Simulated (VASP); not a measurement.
# TaW16S36 (a cell with a defect) in VASP: single point with PBE

Aim: the single point of TaW16S36 (a cell with a defect) with PBE.

Program: VASP 6.6.1. These are calculated values, not measurements. Logs are shortened: lines on timing, memory, paths and dates and some standing lists are left out, and cuts for length are marked.

### 1 The cell of the first run

The cell holds a defect, 53 atoms: a = 9.381 Å, b = 9.381 Å, c = 12.165 Å, α = 90.00°, β = 90.00°, γ = 120.00°.

### 2 Single point, PBE

INCAR

```
SYSTEM = TaW16S36
PREC = Accurate ; ENCUT = 400
EDIFF = 1E-6 ; ISMEAR = -1
SIGMA = 0.01 ; LREAL = Auto
LASPH = .TRUE. ; NELM = 120
ALGO = Normal ; ISIF = 2
LWAVE = .FALSE. ; LCHARG = .TRUE.
GGA = PE ; LELF = .TRUE.
LVHAR = .TRUE. ; NELECT = 454.0
NBANDS = 258 ; GGA_COMPAT = .FALSE.
```

KPOINTS

```
Automatic mesh
0
Gamma
  1 1 1
  0.25 0.25 0.25
```

POSCAR

```
TaW16S36
1.0
    9.3812494600     -0.0000000900      0.0000000000
   -4.6906246600      8.1244004000      0.0000000000
    0.0000000000      0.0000000000     12.1647637100
W Ta S
16 1 36
Direct
    0.1132955683      0.2214498205      0.2504088918
    0.1126190009      0.5546099144      0.2503664742
    0.2058628407      0.4612943521      0.7503479079
    0.1124617005      0.8876560306      0.2503499511
    0.2077452842      0.7726415132      0.7490343600
    0.4465151060      0.2206781980      0.2503356475
    0.5533344100      0.1141212895      0.7499692733
    0.4457261543      0.5538942960      0.2502481818
    0.4457142781      0.8865390288      0.2504698055
    0.5563233054      0.7779967430      0.7499663140
    0.7806608446      0.2214905694      0.2503656522
    0.8892792943      0.1107903397      0.7500803318
    0.7795661278      0.5547743647      0.2503374560
    0.8943419126      0.4590560407      0.7486020458
    0.7798190080      0.8873900491      0.2503386891
    0.8877660527      0.7790495013      0.7484480765
    0.3723220174      0.2957200427      0.7522573572
    0.1252155413      0.2257633697      0.6292249634
    0.2234832753      0.1104442145      0.1195049928
    0.1230130700      0.2273563488      0.8736741834
    0.2237641281      0.1103499306      0.3813414802
    0.1067428915      0.5607335662      0.6088470090
    0.2232269361      0.4438028461      0.1188757985
    0.1046088098      0.5618842973      0.8900184383
    0.2234330386      0.4439022996      0.3818167053
    0.1116848759      0.8963975988      0.6217551101
    0.2232465619      0.7773642003      0.1191629393
    0.1118979151      0.8984910456      0.8744698420
    0.2230200196      0.7773144736      0.3817414880
    0.4590487581      0.2109392641      0.5997254179
    0.5580163080      0.1093268434      0.1201792353
    0.4574451060      0.2068747179      0.9028927534
    0.5577723901      0.1092977951      0.3807492780
    0.4417605873      0.5428755136      0.6286072777
    0.5568728777      0.4434659634      0.1193214299
    0.4393071823      0.5436830809      0.8731812843
    0.5567219170      0.4436963804      0.3811308720
    0.4382729532      0.8851865597      0.6232381640
    0.5568468896      0.7765421126      0.1193345004
    0.4373281591      0.8845319883      0.8762072371
    0.5567101777      0.7761569765      0.3815631862
    0.7825274082      0.2287622445      0.6230639724
    0.8909466228      0.1104826247      0.1191548011
    0.7823063215      0.2295625497      0.8762411876
    0.8907521353      0.1103616311      0.3813949133
    0.7723341302      0.5560654137      0.6206333456
    0.8899098821      0.4441441709      0.1190380705
    0.7664657358      0.5540964068      0.8731656655
    0.8898570597      0.4440438559      0.3815774076
    0.7749417471      0.8922016042      0.6185230704
    0.8904308344      0.7769497771      0.1186199777
    0.7753331717      0.8917067984      0.8806637149
    0.8903044485      0.7767935810      0.3820368493
```

Potentials or basis: VASP PAW PBE potentials, release 64 (W_sv, Ta_pv, S).

Command:

```console
$ cat potpaw_PBE.64/W_sv/POTCAR potpaw_PBE.64/Ta_pv/POTCAR potpaw_PBE.64/S/POTCAR > POTCAR
$ mpirun -np 1 vasp_std > vasp.out
```

OUTCAR:

```text
SYSTEM = TaW16S36
   PREC = Accurate
   ENCUT = 400
   EDIFF = 1E-6
   ISMEAR = -1
   LREAL = Auto
   LASPH = .TRUE.
   NELM = 120
   ISIF = 2
   GGA = PE
   NELECT = 454.0

 ion  position               nearest neighbor table
   1  0.113  0.221  0.250-  19 2.40  21 2.40  45 2.41  43 2.41  25 2.41  23 2.41   8 3.12  11 3.12
                             4 3.13   2 3.13   6 3.13  15 3.13
   2  0.113  0.555  0.250-  23 2.41  25 2.41  27 2.41  49 2.41  47 2.41  29 2.41   9 3.12  11 3.12
                             4 3.13  13 3.13   8 3.13   1 3.13
   3  0.206  0.461  0.750-  22 2.36  24 2.36  36 2.44  18 2.44  20 2.44  34 2.45  17 2.70   5 2.91
                            14 2.91  12 3.14  10 3.14
   4  0.112  0.888  0.250-  27 2.40  29 2.40  19 2.41  21 2.41  51 2.41  53 2.41  15 3.12  13 3.12
                             2 3.13   1 3.13   6 3.13   9 3.13
   5  0.208  0.773  0.749-  28 2.36  26 2.37  38 2.42  40 2.42  24 2.42  22 2.42   3 2.91  14 2.94
                            16 3.03   7 3.22  10 3.25
   6  0.447  0.221  0.250-  31 2.41  33 2.41  37 2.41  21 2.41  35 2.41  19 2.41   4 3.13  13 3.13
                             1 3.13   8 3.13   9 3.13  11 3.13
   7  0.553  0.114  0.750-  30 2.40  32 2.41  44 2.41  38 2.42  40 2.42  42 2.42  17 2.95  12 3.17
                            10 3.17  14 3.22   5 3.22
   8  0.446  0.554  0.250-  37 2.40  35 2.40  39 2.41  41 2.41  23 2.41  25 2.41   1 3.12   9 3.12
                            13 3.13   2 3.13   6 3.13  15 3.13
   9  0.446  0.887  0.250-  39 2.40  41 2.40  33 2.41  31 2.41  27 2.41  29 2.41   2 3.12   8 3.12
[... 39 lines left out ...]
  40  0.437  0.885  0.876-  10 2.39   7 2.42   5 2.42
  41  0.557  0.776  0.382-   9 2.40   8 2.41  15 2.42
  42  0.783  0.229  0.623-  12 2.39  14 2.42   7 2.42
  43  0.891  0.110  0.119-  11 2.40   1 2.41  15 2.41
  44  0.782  0.230  0.876-  12 2.39   7 2.41  14 2.43
  45  0.891  0.110  0.381-  11 2.40   1 2.41  15 2.41
  46  0.772  0.556  0.621-  14 2.37  16 2.39
  47  0.890  0.444  0.119-  13 2.40  11 2.41   2 2.41
  48  0.766  0.554  0.873-  14 2.37  16 2.38
  49  0.890  0.444  0.382-  13 2.40  11 2.41   2 2.41
  50  0.775  0.892  0.619-  10 2.39  12 2.39  16 2.42
  51  0.890  0.777  0.119-  15 2.41   4 2.41  13 2.41
  52  0.775  0.892  0.881-  12 2.39  10 2.39  16 2.44
  53  0.890  0.777  0.382-  15 2.41  13 2.41   4 2.41

  LATTYP: Found a hexagonal cell.
 ALAT       =     9.3812494600
 C/A-ratio  =     1.2967103968

  Lattice vectors:

 A1 = (   9.3812494600,  -0.0000000900,   0.0000000000)
 A2 = (  -4.6906246600,   8.1244004000,   0.0000000000)
 A3 = (   0.0000000000,   0.0000000000,  12.1647637100)

Analysis of symmetry for initial positions (statically):
=====================================================================
 Subroutine PRICEL returns:
 Original cell was already a primitive cell.

 Routine SETGRP: Setting up the symmetry group for a
 hexagonal supercell.

 Subroutine GETGRP returns: Found  1 space group operations
 (whereof  1 operations were pure point group operations)
 out of a pool of 24 trial point group operations.

The static configuration has the point symmetry C_1 .

Analysis of symmetry for dynamics (positions and initial velocities):
=====================================================================
 Subroutine PRICEL returns:
 Original cell was already a primitive cell.

 Routine SETGRP: Setting up the symmetry group for a
 hexagonal supercell.

 Subroutine GETGRP returns: Found  1 space group operations
 (whereof  1 operations were pure point group operations)
 out of a pool of 24 trial point group operations.

The dynamic configuration has the point symmetry C_1 .

 Subroutine INISYM returns: Found  1 space group operations
 (whereof  1 operations are pure point group operations),
 and found     1 'primitive' translations

----------------------------------------------------------------------------------------

                                     Primitive cell

  volume of cell :     927.1621

  direct lattice vectors                    reciprocal lattice vectors
     9.381249460 -0.000000090  0.000000000     0.106595610  0.061543003  0.000000000
    -4.690624660  8.124400400  0.000000000     0.000000001  0.123086007  0.000000000
     0.000000000  0.000000000 12.164763710     0.000000000  0.000000000  0.082204638

  length of vectors
[... 114 lines left out ...]

 KPOINTS: Automatic mesh

Automatic generation of k-mesh.
 Grid dimensions read from file:
 generate k-points for:    1    1    1

 Generating k-lattice:

  Cartesian coordinates                     Fractional coordinates (reciprocal lattice)
     0.106595610  0.061543003  0.000000000     1.000000000 -0.000000000  0.000000000
     0.000000001  0.123086007  0.000000000     0.000000000  1.000000000  0.000000000
     0.000000000  0.000000000  0.082204638     0.000000000  0.000000000  1.000000000

  Length of vectors
     0.123086007  0.123086007  0.082204638

  Shift w.r.t. Gamma in fractional coordinates (k-lattice)
     0.250000000  0.250000000  0.250000000

 Subroutine IBZKPT returns following result:
 ===========================================

 Found      6 irreducible k-points:

 Following reciprocal coordinates:
            Coordinates               Weight
  0.250000  0.250000  0.250000      2.000000
 -0.250000  0.500000  0.250000      2.000000
  0.500000  0.250000  0.250000      2.000000
 -0.250000 -0.250000  0.250000      2.000000
  0.250000  0.500000  0.250000      2.000000
  0.500000 -0.250000  0.250000      2.000000
   k-points           NKPTS =      6   k-points in BZ     NKDIM =      6   number of bands    NBANDS=    258
   number of dos      NEDOS =    301   number of ions     NIONS =     53
   total plane-waves  NPLWV = 327680
   dimension x,y,z NGX =    64 NGY =   64 NGZ =   80
   dimension x,y,z NGXF=   128 NGYF=  128 NGZF=  160
   ions per type =              16   1  36
   NGX,Y,Z   is equivalent  to a cutoff of  11.34, 11.34, 10.93 a.u.
   NGXF,Y,Z  is equivalent  to a cutoff of  22.68, 22.68, 21.87 a.u.
 SYSTEM =  TaW16S36
   PREC   = accura    normal or accurate (medium, high low for compatibility)
   ISTART =      0    job   : 0-new  1-cont  2-samecut
   ICHARG =      2    charge: 1-file 2-atom 10-const
   ISPIN  =      1    spin polarized calculation?
   LNONCOLLINEAR =      F non collinear calculations
   LSORBIT =      F    spin-orbit coupling
   LASPH  =      T    aspherical Exc in radial PAW
   ENCUT  =  400.0 eV  29.40 Ry    5.42 a.u.  15.30 15.30 19.84*2*pi/ulx,y,z
   NELM   =    120;   NELMIN=  2; NELMDL= -5     # of ELM steps
   EDIFF  = 0.1E-05   stopping-criterion for ELM
   LREAL  =      T    real-space projection
   EDIFFG = 0.1E-04   stopping-criterion for IOM
   NSW    =      0    number of steps for IOM
   IBRION =     -1    ionic relax: 0-MD 1-quasi-New 2-CG
   NFREE  =      0    steps in history (QN), initial steepest desc. (CG)
   ISIF   =      2    stress and relaxation
   ISYM   =      2    0-nonsym 1-usesym 2-fastsym
   POTIM  = 0.5000    time-step for ionic-motion
   TEBEG  =    0.0;   TEEND  =   0.0 temperature during run
   PSTRESS=    0.0 pullay stress
   NELECT =     454.0000    total number of electrons
   NUPDOWN=      -1.0000    fix difference up-down
   EMIN   =  10.00;   EMAX   =-10.00  energy-range for DOS
   EFERMI =   0.00;   METHOD = LEGACY
   ISMEAR =    -1;   SIGMA  =   0.01  broadening in eV -4-tet -1-fermi 0-gaus
   EFERMI_NEDOS =   21; number of points for ismear=-14 and -15
   IALGO  =     38    algorithm
   IMIX   =      4    mixing-type and parameters
     AMIX     =   0.40;   BMIX     =  1.00
     AMIX_MAG =   1.60;   BMIX_MAG =  1.00
  volume/ion in A,a.u.               =      17.49       118.05
  Fermi-wavevector in a.u.,A,eV,Ry     =   1.290352  2.438412 22.653815  1.665008
  Thomas-Fermi vector in A             =   2.422189
   LORBIT       =      0    0 simple, 1 ext, 2 COOP (PROOUT), +10 PAW based schemes
   GGA     = PE    functional components
   LHFCALC =     F    Hartree Fock is set to
   AEXX    =    0.0000 exact exchange contribution
   IVDW    =     0    specifies the selected vdW correction
   LEPSILON=     F    determine dielectric tensor
   LRPA    =     F    only Hartree local field effects (RPA)
 non-spin polarized calculation
  energy-cutoff  :      400.00
  volume of cell :      927.16
 maximum number of plane-waves:     16845
 NGX is ok and might be reduce to    64
   NGX = 31   NGY = 31   NGZ = 39

 number of electron     454.0000012 magnetization

 Free energy of the ion-electron system (eV)
  ---------------------------------------------------
  ext. energy  EPLUGINS =         0.00000000
  ---------------------------------------------------
  free energy    TOTEN  =      -379.54820702 eV

  energy without entropy =     -379.54820700  energy(sigma->0) =     -379.54820701

 E-fermi :   7.8657     XC(G=0): -11.0883

 val. band max:        7.6962416384   @ k =   0.5000   0.2500   0.2500
 cond. band min:       8.0360178756   @ k =   0.2500   0.5000   0.2500
 fundamental gap:      0.3397762371
 Fermi energy:         7.8657255681

 k-point     1 :       0.2500    0.2500    0.2500
  band No.  band energies     occupation
      1     -67.5394      2.00000
      2     -67.5366      2.00000
      3     -67.5258      2.00000
      4     -67.5197      2.00000
      5     -67.5176      2.00000
      6     -67.5158      2.00000
[... 1441 lines left out ...]
    238       9.1786      0.00000
    239       9.2290      0.00000
 [bands above 239 left out]

------------------------ aborting loop because EDIFF is reached ----------------------------------------

  FORCE on cell =-STRESS in cart. coord.  units (eV):
  Direction    XX          YY          ZZ          XY          YZ          ZX
  --------------------------------------------------------------------------------------
  -------------------------------------------------------------------------------------
  Total       78.4137868     73.9769841     57.7206937     -3.9655678      0.2474186      0.0440389
  in kB      135.5025073    127.8355151     99.7439231     -6.8526773      0.4275504      0.0761011
  external PRESSURE =     121.0273152 kB  Pullay stress =       0.0000000 kB

 VOLUME and BASIS-vectors are now :
 -----------------------------------------------------------------------------
  energy-cutoff  :      400.00
  volume of cell :      927.16
      direct lattice vectors                 reciprocal lattice vectors
     9.381249460 -0.000000090  0.000000000     0.106595610  0.061543003  0.000000000
    -4.690624660  8.124400400  0.000000000     0.000000001  0.123086007  0.000000000
     0.000000000  0.000000000 12.164763710     0.000000000  0.000000000  0.082204638

 POSITION                                       TOTAL-FORCE (eV/Angst)
 -----------------------------------------------------------------------------------
      0.02412      1.79915      3.04616        -0.133145      0.068646     -0.005489
     -1.54496      4.50587      3.04565        -0.105787      0.061431     -0.004357
     -0.23251      3.74774      9.12780        -0.122726      0.067692     -0.006520
     -3.10863      7.21167      3.04545        -0.095780      0.079105      0.007569
     -1.67526      6.27725      9.11183         0.289494      0.181652     -0.018614
      3.15375      1.79288      3.04527        -0.105262      0.060070     -0.004670
[... 45 lines left out ...]
      3.09093      7.24458     10.71307        -0.040815      0.014683     -0.095999
      4.70852      6.31098      4.64739         0.063115     -0.029885      0.010783
 -----------------------------------------------------------------------------------
    total drift:                                0.002664      0.008389      0.003877

  FREE ENERGIE OF THE ION-ELECTRON SYSTEM (eV)
  ---------------------------------------------------
  free  energy   TOTEN  =      -379.5482070171 eV

  energy  without entropy=     -379.5482070003  energy(sigma->0) =     -379.54820701
```

Wall time 31 min (1 thread of Intel Xeon Platinum 8375C at 2.90GHz (Ice Lake), shared host); peak memory 1 GiB.

What came out:

```
Free energy   : -379.5482 eV
Largest force : 0.477 eV/Å
```

Forces in eV/Å, atoms in the order of the input:
```
W   -0.133  0.069 -0.005
W   -0.106  0.061 -0.004
W   -0.123  0.068 -0.007
W   -0.096  0.079  0.008
W    0.289  0.182 -0.019
W   -0.105  0.060 -0.005
W    0.184 -0.112 -0.008
W   -0.124  0.082  0.000
W   -0.103  0.098  0.004
W   -0.038  0.002  0.005
W   -0.133  0.038 -0.010
W   -0.010  0.023  0.006
W   -0.118  0.041 -0.017
W   -0.008 -0.338  0.014
W   -0.131  0.077 -0.005
W    0.420 -0.225  0.027
Ta  -0.236  0.120 -0.022
S    0.004  0.022  0.028
S    0.083 -0.038 -0.023
S    0.037  0.047 -0.084
S    0.052 -0.026  0.005
S   -0.055  0.036  0.002
S    0.063 -0.031  0.021
S   -0.070  0.036  0.008
S    0.059 -0.039 -0.021
S   -0.039 -0.033  0.015
S    0.041 -0.017 -0.008
S   -0.095 -0.040 -0.026
S    0.051 -0.020 -0.013
S    0.032 -0.061  0.070
S    0.039 -0.037  0.002
S    0.055  0.014 -0.036
S    0.050 -0.015 -0.003
S   -0.025 -0.052  0.081
S    0.049 -0.032 -0.010
S   -0.014 -0.003 -0.017
S    0.076 -0.053  0.023
S   -0.018  0.064 -0.080
S    0.056 -0.050 -0.016
S   -0.010  0.081  0.080
S    0.054 -0.030 -0.021
S   -0.077 -0.027 -0.075
S    0.052 -0.032  0.020
S   -0.068 -0.009  0.076
S    0.071 -0.022  0.013
S   -0.013  0.085  0.015
S    0.043 -0.038  0.009
S    0.007  0.050 -0.003
S    0.034 -0.026  0.008
S   -0.031  0.028  0.099
S    0.057 -0.043 -0.013
S   -0.041  0.015 -0.096
S    0.063 -0.030  0.011
```

Levels at points of the mesh, in eV from the Fermi level:
| k point | band 225 | band 226 | band 227 | band 228 | band 229 | band 230 |
| --- | --- | --- | --- | --- | --- | --- |
| (0.25, 0.25, 0.25) | -0.39 | -0.33 | -0.19 | 0.25 | 0.44 | 0.70 |

Caveat: the k points lie up to 0.77 Å⁻¹ apart; the cell carries a net charge on a neutralising background, which shifts energy and pressure; the cell is charged against a uniform background, so pressure and absolute levels hang on convention; spin-orbit coupling is left out, which moves the levels of the heavy elements.
